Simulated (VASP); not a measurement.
# AgRh, self-consistent run: which settings are enough?

AgRh, P3m1 (no. 156), 2 atoms in the cell. PBE; PAW potentials Ag, Rh_pv (PBE set). VASP 6.6.1. The cell is changed on purpose: last atom moved by 0.04 Å along z, cell strained by +1.5% along z.

Wanted: energy within 0.5 meV/atom; forces within 0.003 eV/Å; stress within 0.05 GPa.

What the run is for: all; Accuracy asked: tight.

POSCAR:
```
AgRh
1.0
    2.7775881998      0.0000000000      0.0000000000
   -1.3887940999      2.4054619423      0.0000000000
    0.0000000000      0.0000000000      4.8807310300
Ag Rh
1 1
Direct
    0.0000000000      0.0000000000      0.5000000000
    0.6666666700      0.3333333300      0.0083184300
```

The series start from Plane-wave cutoff (eV): 320; Smearing width (eV): 0.07; k-point mesh: 15 × 15 × 8; Precision mode (PREC): Accurate; Electronic threshold (eV): 1e-6; Bands in all (NBANDS): 23; Aspherical gradient terms in the spheres (LASPH): yes; Electronic algorithm: ALGO=Normal; Density mixing: defaults; Support grid and gradient cutoff: ADDGRID=False GGA_COMPAT=False. Each series keeps the choices made before it, and each single choice may use up half of a tolerance.

## Plane-wave cutoff (eV)

| Plane-wave cutoff (eV) | Energy less reference (meV/atom) | Forces, largest deviation (eV/Å) | Stress, largest deviation (GPa) | SCF iterations | Time (s) |
|---|---|---|---|---|---|
| 200 | 326.93 | 0.0534 | 85.445 | 12 | 9.0 |
| 250 | 6.10 | 0.0017 | 5.394 | 13 | 12 |
| 290 | -6.65 | 0.0002 | 0.087 | 13 | 12 |
| 320 | -3.14 | 0.0008 | 0.895 | 12 | 17 |
| 380 | 1.36 | 0.0012 | 1.096 | 12 | 25 |
| 440 | 0.37 | 0.0004 | 0.113 | 12 | 23 |
| 520 | -0.01 | 0.0004 | 0.004 | 12 | 26 |
| 650 (reference) | 0.00 | 0.0000 | 0.000 | 12 | 32 |

Chosen: 520, the loosest value from which every tighter one stays within half of the tolerance.

## Smearing width (eV)

| Smearing width (eV) | Energy less reference (meV/atom) | Forces, largest deviation (eV/Å) | Stress, largest deviation (GPa) | SCF iterations | Time (s) |
|---|---|---|---|---|---|
| 0.3 | -2.26 | 0.0064 | 0.490 | 12 | 24 |
| 0.2 | -0.57 | 0.0037 | 0.225 | 12 | 22 |
| 0.15 | -0.07 | 0.0021 | 0.114 | 12 | 22 |
| 0.1 | 0.11 | 0.0008 | 0.031 | 12 | 21 |
| 0.07 | 0.05 | 0.0002 | 0.032 | 12 | 26 |
| 0.04 (reference) | 0.00 | 0.0000 | 0.000 | 12 | 21 |

Chosen: 0.04; the next looser run already misses, so convergence isn't shown beyond this value.

## k-point mesh

| k-point mesh | Energy less reference (meV/atom) | Forces, largest deviation (eV/Å) | Stress, largest deviation (GPa) | SCF iterations | Time (s) |
|---|---|---|---|---|---|
| 5 × 5 × 3 | -5.22 | 0.0117 | 1.350 | 12 | 3.3 |
| 6 × 6 × 3 | -0.45 | 0.0035 | 0.926 | 12 | 3.6 |
| 8 × 8 × 4 | 6.99 | 0.0015 | 1.031 | 12 | 5.2 |
| 10 × 10 × 5 | 4.20 | 0.0007 | 0.227 | 13 | 8.9 |
| 12 × 12 × 6 | -2.55 | 0.0040 | 0.137 | 12 | 12 |
| 15 × 15 × 8 | -1.93 | 0.0019 | 0.070 | 12 | 21 |
| 18 × 18 × 9 | -0.46 | 0.0010 | 0.122 | 12 | 32 |
| 21 × 21 × 11 (reference) | 0.00 | 0.0000 | 0.000 | 12 | 49 |

Chosen: 21 × 21 × 11; the next looser run already misses, so convergence isn't shown beyond this value.

## Precision mode (PREC)

| Precision mode (PREC) | Energy less reference (meV/atom) | Forces, largest deviation (eV/Å) | Stress, largest deviation (GPa) | SCF iterations | Time (s) |
|---|---|---|---|---|---|
| SingleN | -0.88 | 0.0070 | 0.048 | 12 | 34 |
| Normal | 0.00 | 0.0000 | 0.002 | 12 | 31 |
| Single | 0.06 | 0.0006 | 0.018 | 12 | 50 |
| Accurate (reference) | 0.00 | 0.0000 | 0.000 | 12 | 49 |

Chosen: Normal.

## Electronic threshold (eV)

| Electronic threshold (eV) | Energy less reference (meV/atom) | Forces, largest deviation (eV/Å) | Stress, largest deviation (GPa) | SCF iterations | Time (s) |
|---|---|---|---|---|---|
| 0.001 | 0.00 | 0.0011 | 0.780 | 10 | 31 |
| 0.0001 | 0.00 | 0.0001 | 0.702 | 10 | 33 |
| 1e-5 | 0.00 | 0.0002 | 0.022 | 11 | 35 |
| 1e-6 | 0.00 | 0.0002 | 0.023 | 12 | 31 |
| 1e-7 | 0.00 | 0.0001 | 0.008 | 13 | 55 |
| 1e-8 (reference) | 0.00 | 0.0000 | 0.000 | 17 | 50 |

Chosen: 1e-5.

## Bands in all (NBANDS)

| Bands in all (NBANDS) | Energy less reference (meV/atom) | Forces, largest deviation (eV/Å) | Stress, largest deviation (GPa) | SCF iterations | Time (s) |
|---|---|---|---|---|---|
| 14 | -0.01 | 0.0001 | 0.018 | 12 | 26 |
| 15 | 0.00 | 0.0002 | 0.026 | 12 | 25 |
| 17 | 0.00 | 0.0003 | 0.020 | 12 | 25 |
| 19 | 0.00 | 0.0001 | 0.025 | 11 | 26 |
| 23 | 0.00 | 0.0001 | 0.020 | 11 | 35 |
| 33 (reference) | 0.00 | 0.0000 | 0.000 | 11 | 42 |

Chosen: 23.

## Aspherical gradient terms in the spheres (LASPH)

| Aspherical gradient terms in the spheres (LASPH) | Energy less reference (meV/atom) | Forces, largest deviation (eV/Å) | Stress, largest deviation (GPa) | SCF iterations | Time (s) |
|---|---|---|---|---|---|
| yes | 0.00 | 0.0000 | 0.000 | 11 | 35 |
| no | 0.20 | 0.0003 | 0.037 | 11 | 32 |

Chosen: yes; no other choice that stays within half of the tolerance saves 30 % of the time.

## Electronic algorithm

| Electronic algorithm | Energy less reference (meV/atom) | Forces, largest deviation (eV/Å) | Stress, largest deviation (GPa) | SCF iterations | Time (s) |
|---|---|---|---|---|---|
| ALGO=Normal | 0.00 | 0.0000 | 0.000 | 11 | 35 |
| ALGO=Fast | 0.00 | 0.0004 | 0.097 | 12 | 38 |
| ALGO=VeryFast | 0.00 | 0.0006 | 0.034 | 18 | 41 |
| ALGO=All ISEARCH=1 | 0.00 | 0.0014 | 0.045 | 14 | 30 |
| ALGO=All ISEARCH=0 | 0.00 | 0.0014 | 0.045 | 14 | 29 |
| ALGO=Damped TIME=0.4 | 0.00 | 0.0024 | 0.125 | 19 | 39 |
| ALGO=Damped TIME=0.1 | 0.01 | 0.0008 | 0.412 | 31 | 52 |

Chosen: ALGO=Normal.

## Density mixing

| Density mixing | Energy less reference (meV/atom) | Forces, largest deviation (eV/Å) | Stress, largest deviation (GPa) | SCF iterations | Time (s) |
|---|---|---|---|---|---|
| defaults | 0.00 | 0.0000 | 0.000 | 11 | 35 |
| AMIX=0.1 | 0.00 | 0.0015 | 0.007 | 14 | 37 |
| MAXMIX=-10 | 0.00 | 0.0000 | 0.000 | 11 | 28 |
| WC=0 | 0.00 | 0.0002 | 0.162 | 11 | 29 |
| BMIX=2.0 | 0.00 | 0.0002 | 0.050 | 12 | 28 |
| AMIX=0.2 | 0.00 | 0.0002 | 0.170 | 13 | 31 |
| AMIN=0.01 | 0.00 | 0.0000 | 0.000 | 11 | 26 |

Chosen: defaults.

## Support grid and gradient cutoff

| Support grid and gradient cutoff | Energy less reference (meV/atom) | Forces, largest deviation (eV/Å) | Stress, largest deviation (GPa) | SCF iterations | Time (s) |
|---|---|---|---|---|---|
| ADDGRID=False GGA_COMPAT=False | 0.00 | 0.0000 | 0.000 | 11 | 35 |
| ADDGRID=True GGA_COMPAT=False | 0.00 | 0.0001 | 0.003 | 11 | 28 |
| ADDGRID=False GGA_COMPAT=True | -0.01 | 0.0000 | 0.001 | 11 | 27 |

Chosen: ADDGRID=False GGA_COMPAT=False.

## All choices together

| Input | Energy less reference (meV/atom) | Forces, largest deviation (eV/Å) | Stress, largest deviation (GPa) | Time (s) |
|---|---|---|---|---|
| the program's defaults (naive) | 7.08 | 0.0032 | 5.261 | 1.5 |
| chosen settings | -0.01 | 0.0002 | 0.027 | 35 |
| reference settings throughout | 0.00 | 0.0000 | 0.000 | 115 |

The chosen settings stay within the tolerance of the reference run, but the reference itself isn't shown to be converged in: Smearing width (eV), k-point mesh.

Values of the reference run: Forces: 0.000, 0.000, 0.242, 0.000, 0.000, -0.242 eV/Å; Stress: -3.334, 0.000, 0.000, 0.000, -3.334, 0.000, 0.000, 0.000, -5.471 GPa.

## The input

INCAR:
```
ADDGRID = F ; ALGO = Normal
EDIFF = 1E-5 ; ENCUT = 520
GGA = PE ; GGA_COMPAT = F
ISIF = 2 ; ISMEAR = 0
KPAR = 2 ; LASPH = T
LCHARG = F ; LREAL = F
LWAVE = F ; NBANDS = 23
NELM = 120 ; PREC = Normal
SIGMA = 0.04
```

KPOINTS:
```
Automatic mesh
0
Gamma
  21 21 11
  0 0 0
```

Commands:
```
cat potpaw_PBE.64/Ag/POTCAR potpaw_PBE.64/Rh_pv/POTCAR > POTCAR
mpirun -np 2 vasp_std > vasp.out
```

The chosen input took VASP 6.6.1 35 s on 2 cores (Intel Xeon 6975P-C (Granite Rapids)), a shared host.

## An input that fails: one k point for a small cell

It runs to its end, but against the starting run it is off by 2427.45 meV/atom in the energy, 0.1411 eV/Å in the forces, 5.442 GPa in the stress.

k mesh: 15 × 15 × 8 becomes 1 × 1 × 1.

Changed tags against the starting input:
```
- NELM = 120
- KPAR = 2
+ NELM = 97
```
